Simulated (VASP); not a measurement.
# ScCu (P4mm) in VASP: further runs, part 3 of 3

VASP 6.6.1. Earlier steps stand in the parts before.

## 4. Single point, PBEsol (all Sc atoms moved +0.013 Å, as atom 1 along Cartesian [0 0 1])

Contents of INCAR:

```
ALGO = Fast
EDIFF = 1E-6
ENCUT = 520
GGA = PS
ISIF = 2
ISMEAR = 0
LASPH = True
LCHARG = True
LELF = True
LREAL = False
LVHAR = True
LWAVE = False
NBANDS = 18
NELM = 60
PREC = Accurate
SIGMA = 0.15
```

Contents of KPOINTS:

```
k-points
0
Gamma
  14 14 14
```

Contents of POSCAR:

```
ScCu
1.0
    3.2560000000      0.0000000000      0.0000000000
    0.0000000000      3.2560000000      0.0000000000
    0.0000000000      0.0000000000      3.2560000000
Sc Cu
1 1
Direct
    0.5000000000      0.5000000000      0.5038390663
    0.0000000000      0.0000000000      0.0000000000
```

Potentials or basis: VASP PAW PBE potentials, release 64 (Sc_sv, Cu).

The run is started by

```sh
> cat potpaw_PBE.64/Sc_sv/POTCAR potpaw_PBE.64/Cu/POTCAR > POTCAR
> mpirun -np 1 vasp_std > vasp.out
```

OUTCAR:

```text
EDIFF = 1E-6
   ENCUT = 520
   GGA = PS
   ISIF = 2
   ISMEAR = 0
   LASPH = True
   LREAL = False
   NELM = 60
   PREC = Accurate

 ion  position               nearest neighbor table
   1  0.500  0.500  0.504-   2 2.81   2 2.81   2 2.81   2 2.81   2 2.83   2 2.83   2 2.83   2 2.83

   2  0.000  0.000  0.000-   1 2.81   1 2.81   1 2.81   1 2.81   1 2.83   1 2.83   1 2.83   1 2.83

  LATTYP: Found a simple cubic cell.
 ALAT       =     3.2560000000

  Lattice vectors:

 A1 = (   3.2560000000,   0.0000000000,   0.0000000000)
 A2 = (   0.0000000000,   3.2560000000,   0.0000000000)
 A3 = (   0.0000000000,   0.0000000000,   3.2560000000)

Analysis of symmetry for initial positions (statically):
=====================================================================
 Subroutine PRICEL returns:
 Original cell was already a primitive cell.

 Routine SETGRP: Setting up the symmetry group for a
 simple cubic supercell.

 Subroutine GETGRP returns: Found  8 space group operations
 (whereof  8 operations were pure point group operations)
 out of a pool of 48 trial point group operations.

The static configuration has the point symmetry C_4v.

[... 160 lines left out ...]

 E-fermi :   5.3533     XC(G=0): -11.2589

 val. band max:        5.3504064183   @ k =   0.2857   0.1429   0.1429
 cond. band min:       5.3593331636   @ k =   0.2857   0.2143   0.0714
 fundamental gap:      0.0089267452
 Fermi energy:         5.3533283301

 k-point     1 :       0.0000    0.0000    0.0000
  band No.  band energies     occupation
      1     -44.1129      2.00000
      2     -22.7193      2.00000
      3     -22.7192      2.00000
      4     -22.7192      2.00000
      5      -1.7187      2.00000
      6       1.5436      2.00000
[... 481 lines left out ...]
      5      -0.3889      2.00000
      6       1.7926      2.00000
[... 10 lines left out ...]
     17      14.0878      0.00000
     18      14.8006      0.00000

 [... further k-points ...]

------------------------ aborting loop because EDIFF is reached ----------------------------------------

  FORCE on cell =-STRESS in cart. coord.  units (eV):
  Direction    XX          YY          ZZ          XY          YZ          ZX
  --------------------------------------------------------------------------------------
  -------------------------------------------------------------------------------------
  Total       -0.7487057     -0.7487057     -0.7489269      0.0000000     -0.0000000     -0.0000000
  in kB      -34.7510960    -34.7510960    -34.7613644      0.0000000     -0.0000000     -0.0000000
  external PRESSURE =     -34.7545188 kB  Pullay stress =       0.0000000 kB

 VOLUME and BASIS-vectors are now :
 -----------------------------------------------------------------------------
  energy-cutoff  :      520.00
  volume of cell :       34.52
      direct lattice vectors                 reciprocal lattice vectors
     3.256000000  0.000000000  0.000000000     0.307125307  0.000000000  0.000000000
     0.000000000  3.256000000  0.000000000     0.000000000  0.307125307  0.000000000
     0.000000000  0.000000000  3.256000000     0.000000000  0.000000000  0.307125307

 POSITION                                       TOTAL-FORCE (eV/Angst)
 -----------------------------------------------------------------------------------
      1.62800      1.62800      1.64050         0.000000      0.000000     -0.038678
      0.00000      0.00000      0.00000        -0.000000     -0.000000      0.038678
 -----------------------------------------------------------------------------------
    total drift:                                0.000000     -0.000000      0.000287

  FREE ENERGIE OF THE ION-ELECTRON SYSTEM (eV)
  ---------------------------------------------------
  free  energy   TOTEN  =       -11.4320666192 eV

  energy  without entropy=      -11.4172702509  energy(sigma->0) =      -11.42466844
```

OSZICAR:

```text
N       E                     dE             d eps       ncg     rms          rms(c)
DAV:   1     0.208498478976E+03    0.20850E+03   -0.11215E+04 10744   0.165E+03
DAV:   2    -0.500966701933E+01   -0.21351E+03   -0.20836E+03 10376   0.400E+02
DAV:   3    -0.135609965537E+02   -0.85513E+01   -0.83776E+01 13730   0.111E+02
DAV:   4    -0.136952168642E+02   -0.13422E+00   -0.13379E+00 14710   0.131E+01
DAV:   5    -0.136971259697E+02   -0.19091E-02   -0.19088E-02 14424   0.130E+00    0.127E+01
RMM:   6    -0.133018291815E+02    0.39530E+00   -0.18837E+01 11536   0.612E+01    0.830E+00
RMM:   7    -0.114501922090E+02    0.18516E+01   -0.55614E+00 12169   0.359E+01    0.183E+00
RMM:   8    -0.114455493454E+02    0.46429E-02   -0.64224E-01 12838   0.787E+00    0.132E+00
RMM:   9    -0.114633466254E+02   -0.17797E-01   -0.20189E-01 11130   0.600E+00    0.137E+00
RMM:  10    -0.114348694823E+02    0.28477E-01   -0.51894E-02 12675   0.319E+00    0.509E-01
RMM:  11    -0.114324191728E+02    0.24503E-02   -0.15531E-02 12921   0.103E+00    0.195E-01
RMM:  12    -0.114320531110E+02    0.36606E-03   -0.15894E-03 13594   0.550E-01    0.690E-02
RMM:  13    -0.114320553462E+02   -0.22351E-05   -0.55889E-04 14105   0.218E-01    0.118E-02
RMM:  14    -0.114320660473E+02   -0.10701E-04   -0.12655E-04 13568   0.961E-02    0.503E-03
RMM:  15    -0.114320690456E+02   -0.29984E-05   -0.30541E-05 11456   0.757E-02    0.147E-02
RMM:  16    -0.114320663044E+02    0.27413E-05   -0.14021E-05 11077   0.523E-02    0.234E-03
RMM:  17    -0.114320666192E+02   -0.31487E-06   -0.40590E-06  9087   0.177E-02
   1 F= -.11432067E+02 E0= -.11424668E+02  d E =-.147964E-01
```

stdout:

```text
POSCAR found type information on POSCAR ScCu
 POSCAR found :  2 types and       2 ions
 scaLAPACK will be used
 -----------------------------------------------------------------------------
|                                                                             |
|                                                                             |
|     You enforced a specific xc type in the INCAR file but a different       |
|     I HOPE YOU KNOW WHAT YOU ARE DOING!                                     |
|                                                                             |
 -----------------------------------------------------------------------------

 LDA part: xc-table for (Slater+PW92), standard interpolation
 POSCAR, INCAR and KPOINTS ok, starting setup
 FFT: planning ... GRIDC
 FFT: planning ... GRID_SOFT
 FFT: planning ... GRID
 WAVECAR not read
 entering main loop
```

Run time: 48 s. Hardware: 1 thread of Intel Xeon 6975P-C (Granite Rapids), shared host; peak memory 0.29 GiB.

What came out:

```yaml
Free_energy: -11.4321 eV
Pressure: -3.5 GPa
Largest_force: 0.039 eV/Å
Band_gap_on_the_k_mesh: zero (bands 11 and 12 overlap by 1.95 eV)
```

Forces on the atoms (eV/Å):
```
Sc   0.000  0.000 -0.039
Cu   0.000  0.000  0.039
```

Levels at points of the mesh, in eV from the Fermi level:
```
           k point  band 9  band 10  band 11  band 12  band 13  band 14
(0.00, 0.00, 0.00)   -2.97    -2.97     0.53     0.53     3.19     3.19
(0.50, 0.00, 0.00)   -3.08    -2.87    -2.07     0.30     1.41     1.42
(0.00, 0.00, 0.50)   -3.08    -2.87    -2.07     0.30     1.41     1.41
(0.50, 0.50, 0.00)   -2.63    -1.78     0.16     0.16     0.89     2.53
(0.00, 0.50, 0.50)   -2.63    -1.78     0.16     0.16     0.89     2.53
(0.50, 0.50, 0.50)   -2.62    -1.42    -1.42    -1.42     3.15     3.91
```

Caveat: the cell differs from its parent crystal (all Sc atoms moved +0.013 Å, as atom 1 along Cartesian [0 0 1]); the cell stands under tension; the PAW data sets were made with another functional, which shifts forces and pressure a little.

## 5. The runs side by side

```csv
cell,gap on the mesh (eV),pressure (GPa),largest force (eV/Å)
"as given, atomic positions A",none,-3.5,0.19
"as given, atomic positions B",none,-3.5,0.12
"as given, atomic positions C",none,-3.5,0.04
```

Alike in all rows: task single point; level PBEsol; potentials or basis VASP PAW PBE potentials, release 64 (Sc_sv, Cu); no spin polarisation; k mesh 14 × 14 × 14; cutoff (eV) 520; smearing gaussian 0.15 eV.

Caveats: the cell stands under tension; the PAW data sets were made with another functional, which shifts forces and pressure a little.

Absolute energies hang on the potentials; compare differences alone.
